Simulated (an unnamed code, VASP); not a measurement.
# Cross-check of CuO (Tenorite) between VASP and the unnamed code

One calculation is typed for both programs; each brings its own data sets and cutoff. How far apart do they land?

Method: plane waves, with VASP 6.6.1 beside it; single point at PBEsol and single point at LDA, in the unnamed code.

**1. Starting point**

The structure is monoclinic, space group C2/c (No. 15). The conventional cell has a = 4.683 Å, b = 3.421 Å, c = 5.129 Å, α = 90.00°, β = 99.57°, γ = 90.00°. Cu has 4 O at 1.95 to 1.96 Å nearest. Nearest to O lie 4 Cu at 1.95 to 1.96 Å. Farther neighbours and most contacts between anions are not listed.

**2. VASP: single point, PBEsol**

A single point gives forces, pressure and levels at one fixed geometry, so differences don't come from the geometry; what else differs is listed under the comparison.

Lines of VASP's logs that name or quote its potential files are left out.

The input, INCAR:

```
SYSTEM = CuO
PREC = Accurate
ENCUT = 520
EDIFF = 1E-05
NELM = 100
ISMEAR = 0
SIGMA = 0.05
LREAL = .FALSE.
ALGO = Normal
GGA = PS
NBANDS = 25
ISPIN = 2
MAGMOM = 0.6 -0.6 0 0
LASPH = .TRUE.
LMAXMIX = 4
LORBIT = 11
LWAVE = .FALSE.
LCHARG = .FALSE.
KPAR = 8
```

The input, POSCAR:

```
CuO
1.0
    2.3416500000     -1.7104000000      0.0000000000
    2.3416500000      1.7104000000      0.0000000000
   -0.8525105176      0.0000000000      5.0580599223
Cu O
2 2
Direct
    0.5000000000      0.0000000000      0.5000000000
    0.0000000000      0.5000000000      0.0000000000
    0.4179000000      0.5821000000      0.7500000000
    0.5821000000      0.4179000000      0.2500000000
```

The input, KPOINTS:

```
Automatic mesh
0
Gamma
8 8 4
0 0 0
```

PAW data sets: Cu and O (PBE family, release 64).

Command:

```
$ mpirun -np 8 vasp_std
```

Numbers of over 12 decimals in the logs are rounded to 6 here.

What it wrote:

```text
[banner, memory and clock lines left out]
running    8 mpi-ranks, on    1 nodes
 distrk:  each k-point on    1 cores,    8 groups
 distr:  one band on    1 cores,    1 groups

 POSCAR found type information on POSCAR CuO
 POSCAR found :  2 types and       4 ions
|                                                                             |
|           W    W    AA    RRRRR   N    N  II  N    N   GGGG   !!!           |
|           W    W   A  A   R    R  NN   N  II  NN   N  G    G  !!!           |
|           W    W  A    A  R    R  N N  N  II  N N  N  G       !!!           |
|           W WW W  AAAAAA  RRRRR   N  N N  II  N  N N  G  GGG   !            |
|           WW  WW  A    A  R   R   N   NN  II  N   NN  G    G                |
|           W    W  A    A  R    R  N    N  II  N    N   GGGG   !!!           |
|                                                                             |
|     For optimal performance we recommend to set                             |
|       NCORE = 2 up to number-of-cores-per-socket                            |
|     NCORE specifies how many cores store one orbital (NPAR=cpu/NCORE).      |
|     This setting can greatly improve the performance of VASP for DFT.       |
|     The default, NCORE=1 might be grossly inefficient on modern             |
|     multi-core architectures or massively parallel machines. Do your        |
|     Unfortunately you need to use the default for GW and RPA                |
|     calculations (for HF NCORE is supported but not extensively tested      |
|     yet).                                                                   |
|                                                                             |

|                                                                             |
|               ----> ADVICE to this user running VASP <----                  |
|                                                                             |
|     You enforced a specific xc type in the INCAR file but a different       |
|     [... a line on the potential file left out ...]
|     I HOPE YOU KNOW WHAT YOU ARE DOING!                                     |
|                                                                             |

 LDA part: xc-table for (Slater+PW92), standard interpolation
 POSCAR, INCAR and KPOINTS ok, starting setup
 FFT: planning ... GRIDC
 FFT: planning ... GRID_SOFT
 FFT: planning ... GRID
 WAVECAR not read
 entering main loop
       N       E                     dE             d eps       ncg     rms          rms(c)
DAV:   1     0.287415754106E+03    0.28742E+03   -0.16452E+04  8393   0.217E+03
DAV:   2     0.803187361834E+01   -0.27938E+03   -0.25744E+03  7981   0.394E+02
DAV:   3    -0.261799313949E+02   -0.34212E+02   -0.32280E+02  9586   0.153E+02
DAV:   4    -0.273121526039E+02   -0.11322E+01   -0.11265E+01  9635   0.296E+01
DAV:   5    -0.273339577544E+02   -0.21805E-01   -0.21794E-01 10092   0.366E+00    0.178E+01
DAV:   6    -0.244667293374E+02    0.28672E+01   -0.38150E+01 10754   0.158E+02    0.148E+01
DAV:   7    -0.212617757102E+02    0.32050E+01   -0.99017E+00  9457   0.116E+02    0.266E+00
DAV:   8    -0.213692060455E+02   -0.10743E+00   -0.16238E+00  8696   0.963E+00    0.137E+00
DAV:   9    -0.213429076871E+02    0.26298E-01   -0.11866E-01 12816   0.508E+00    0.352E-01
DAV:  10    -0.213442183568E+02   -0.13107E-02   -0.84288E-03 11015   0.125E+00    0.231E-01
DAV:  11    -0.213442602129E+02   -0.41856E-04   -0.24731E-03 12297   0.654E-01    0.130E-01
DAV:  12    -0.213446755273E+02   -0.41531E-03   -0.33963E-03 12407   0.103E+00    0.101E-01
DAV:  13    -0.213447749482E+02   -0.99421E-04   -0.18994E-03 12030   0.586E-01    0.509E-02
DAV:  14    -0.213448064816E+02   -0.31533E-04   -0.25385E-04 11615   0.203E-01    0.354E-02
DAV:  15    -0.213448301875E+02   -0.23706E-04   -0.25990E-04  5618   0.230E-01    0.176E-02
DAV:  16    -0.213448408717E+02   -0.10684E-04   -0.15243E-04  4264   0.171E-01    0.106E-02
DAV:  17    -0.213448447491E+02   -0.38774E-05   -0.78814E-05  4269   0.115E-01
   1 F= -.21344845E+02 E0= -.21343368E+02  d E =-.295326E-02  mag=    -0.0000
```

From OUTCAR (step 2):

```text
ion  position               nearest neighbor table
   1  0.500  0.000  0.500-   3 1.95   4 1.95   4 1.96   3 1.96
   2  0.000  0.500  0.000-   4 1.95   3 1.95   4 1.96   3 1.96
   3  0.418  0.582  0.750-   2 1.95   1 1.95   2 1.96   1 1.96
   4  0.582  0.418  0.250-   1 1.95   2 1.95   2 1.96   1 1.96

  LATTYP: Found a base centered monoclinic cell.
 ALAT       =     4.6833000000
 B/A-ratio  =     0.7304251276
 C/A-ratio  =     1.0952533470
 COS(beta)  =    -0.1662008261

 Subroutine GETGRP returns: Found  4 space group operations
 (whereof  2 operations were pure point group operations)

The static configuration has the point symmetry S_2 .
 The point group associated with its full space group is C_2h.

 Found     78 irreducible k-points:

   k-points           NKPTS =     78   k-points in BZ     NKDIM =     78   number of bands    NBANDS=     25

   dimension x,y,z NGX =    24 NGY =   24 NGZ =   40
   dimension x,y,z NGXF=    48 NGYF=   48 NGZF=   80

   ENCUT  =  520.0 eV  38.22 Ry    6.18 a.u.   5.39  5.39  9.54*2*pi/ulx,y,z

   NELECT =      34.0000    total number of electrons

 k-points in reciprocal lattice and weights: Automatic mesh
   0.00000000  0.00000000  0.00000000       0.004
   0.12500000 -0.00000000  0.00000000       0.016
   0.25000000 -0.00000000  0.00000000       0.016
   0.37500000  0.00000000  0.00000000       0.016
   0.50000000 -0.00000000  0.00000000       0.008
   0.12500000  0.12500000  0.00000000       0.008
   0.25000000  0.12500000  0.00000000       0.016
   0.37500000  0.12500000  0.00000000       0.016
   0.50000000  0.12500000  0.00000000       0.016
[...]
-0.37500000  0.37500000  0.50000000       0.008
   0.50000000  0.50000000  0.50000000       0.004

 average (electrostatic) potential at core
       1 -65.4459       2 -65.4459       3 -70.3785       4 -70.3785

 E-fermi :   5.5685

 spin component 1
 k-point     1 :       0.0000    0.0000    0.0000
  band No.  band energies     occupation
    ...
     12       2.9450      1.00000
     13       3.1749      1.00000
     14       3.3502      1.00000
     15       3.4059      1.00000
     16       3.9167      1.00000
     17       5.7773      0.00000
     18       6.5029      0.00000
     19       7.2299      0.00000
     20      11.4681      0.00000
     21      13.6819      0.00000
    ...

 k-point     2 :       0.1250   -0.0000    0.0000
  band No.  band energies     occupation
    ...
     12       3.2051      1.00000
     13       3.3589      1.00000
     14       3.4535      1.00000
     15       3.4758      1.00000
     16       3.9153      1.00000
     17       5.6202      0.07163
     18       6.3583      0.00000
     19       7.8257      0.00000
     20      12.1457      0.00000
     21      13.3052      0.00000
    ...

 k-point     3 :       0.2500   -0.0000    0.0000
  band No.  band energies     occupation
    ...
     13       3.3635      1.00000
     14       3.7488      1.00000
     15       3.7590      1.00000
     16       3.9232      1.00000
     17       5.4671      0.99793
     18       6.1460      0.00000
     19       9.1248      0.00000
     20      12.2721      0.00000
     21      13.6335      0.00000
     22      15.5191      0.00000
    ...

 k-point     4 :       0.3750    0.0000    0.0000
  band No.  band energies     occupation
    ...
     13       3.4835      1.00000
     14       3.8997      1.00000
     15       3.9293      1.00000
     16       4.0676      1.00000
     17       5.5239      0.89613
     18       5.9380      0.00000
     19      10.3798      0.00000
     20      11.2092      0.00000
     21      13.6841      0.00000
     22      15.2683      0.00000
    ...

 k-point     5 :       0.5000   -0.0000    0.0000
  band No.  band energies     occupation
    ...
     13       3.5266      1.00000
     14       3.9701      1.00000
     15       4.0637      1.00000
     16       4.1559      1.00000
     17       5.5568      0.62966
     18       5.8082      0.00000
     19      10.3380      0.00000
     20      11.7819      0.00000
     21      12.4777      0.00000
     22      16.5858      0.00000
    ...

 k-point     6 :       0.1250    0.1250    0.0000
  band No.  band energies     occupation
    ...
     12       3.1438      1.00000
     13       3.3879      1.00000
     14       3.6572      1.00000
     15       3.7175      1.00000
     16       3.8626      1.00000
     17       5.7465      0.00000
     18       6.0113      0.00000
     19       8.0887      0.00000
     20      12.3710      0.00000
     21      13.2429      0.00000
    ...

  Total       -0.6028218      0.0269931     -0.9857443      0.0000000      0.0000000     -0.1321278
  in kB      -23.8377850      1.0674076    -38.9799449      0.0000000      0.0000000     -5.2248186
  external PRESSURE =     -20.5834407 kB  Pullay stress =       0.0000000 kB

  energy-cutoff  :      520.00
  volume of cell :       40.52
      direct lattice vectors                 reciprocal lattice vectors
     2.341650000 -1.710400000  0.000000000     0.213524651 -0.292329280  0.035988504
     2.341650000  1.710400000  0.000000000     0.213524651  0.292329280  0.035988504
    -0.852510518  0.000000000  5.058059922     0.000000000  0.000000000  0.197704261

 POSITION                                       TOTAL-FORCE (eV/Angst)
 -----------------------------------------------------------------------------------
      0.74457     -0.85520      2.52903         0.000000      0.000000      0.000000
      1.17083      0.85520      0.00000         0.000000      0.000000      0.000000
      1.70227      0.28085      3.79354        -0.000000     -0.336142     -0.000000
      2.12852     -0.28085      1.26451         0.000000      0.336142      0.000000
 -----------------------------------------------------------------------------------
    total drift:                               -0.000000      0.000000     -0.000000

  FREE ENERGIE OF THE ION-ELECTRON SYSTEM (eV)
  ---------------------------------------------------
  free  energy   TOTEN  =       -21.3448447491 eV

  energy  without entropy=      -21.3418914854  energy(sigma->0) =      -21.34336812

 total charge
# of ion       s       p       d       tot
------------------------------------------
    1        0.385   0.394   9.139   9.917
    2        0.385   0.394   9.139   9.917
    3        1.572   3.361   0.000   4.933
    4        1.572   3.361   0.000   4.933
--------------------------------------------------
tot          3.912   7.510  18.278  29.700

 magnetization (x)
# of ion       s       p       d       tot
------------------------------------------
    1       -0.000  -0.000   0.001   0.001
    2        0.000   0.000  -0.001  -0.001
    3        0.000   0.000   0.000   0.000
    4        0.000   0.000   0.000   0.000
--------------------------------------------------
tot          0.000   0.000   0.000   0.000

[... 5 further parts left out ...]
```

The moments of VASP's start collapse, so its state is non-magnetic. The k-mesh is coarse for a metal. The PAW data sets were made with PBE, which is usual practice but a small mismatch for other functionals. Oxides and halides of Cu are often magnetic insulators, and a metal at this level, without U or exact exchange, may be an artefact.

(Part 1 of 3 ends here.)

[Lines on the potential files, build, host, timing and source positions are cut from VASP's logs without a mark.]

[Logs are printed without paths, hosts, clocks, repeated set-up lines and the standing remarks that a program may print on its own settings, such as how far it seeks lower states.]

[Hosts, paths, dates, database ids (printed as entryN), source tags and the programs' standing remarks are cut or masked in the printed files.]
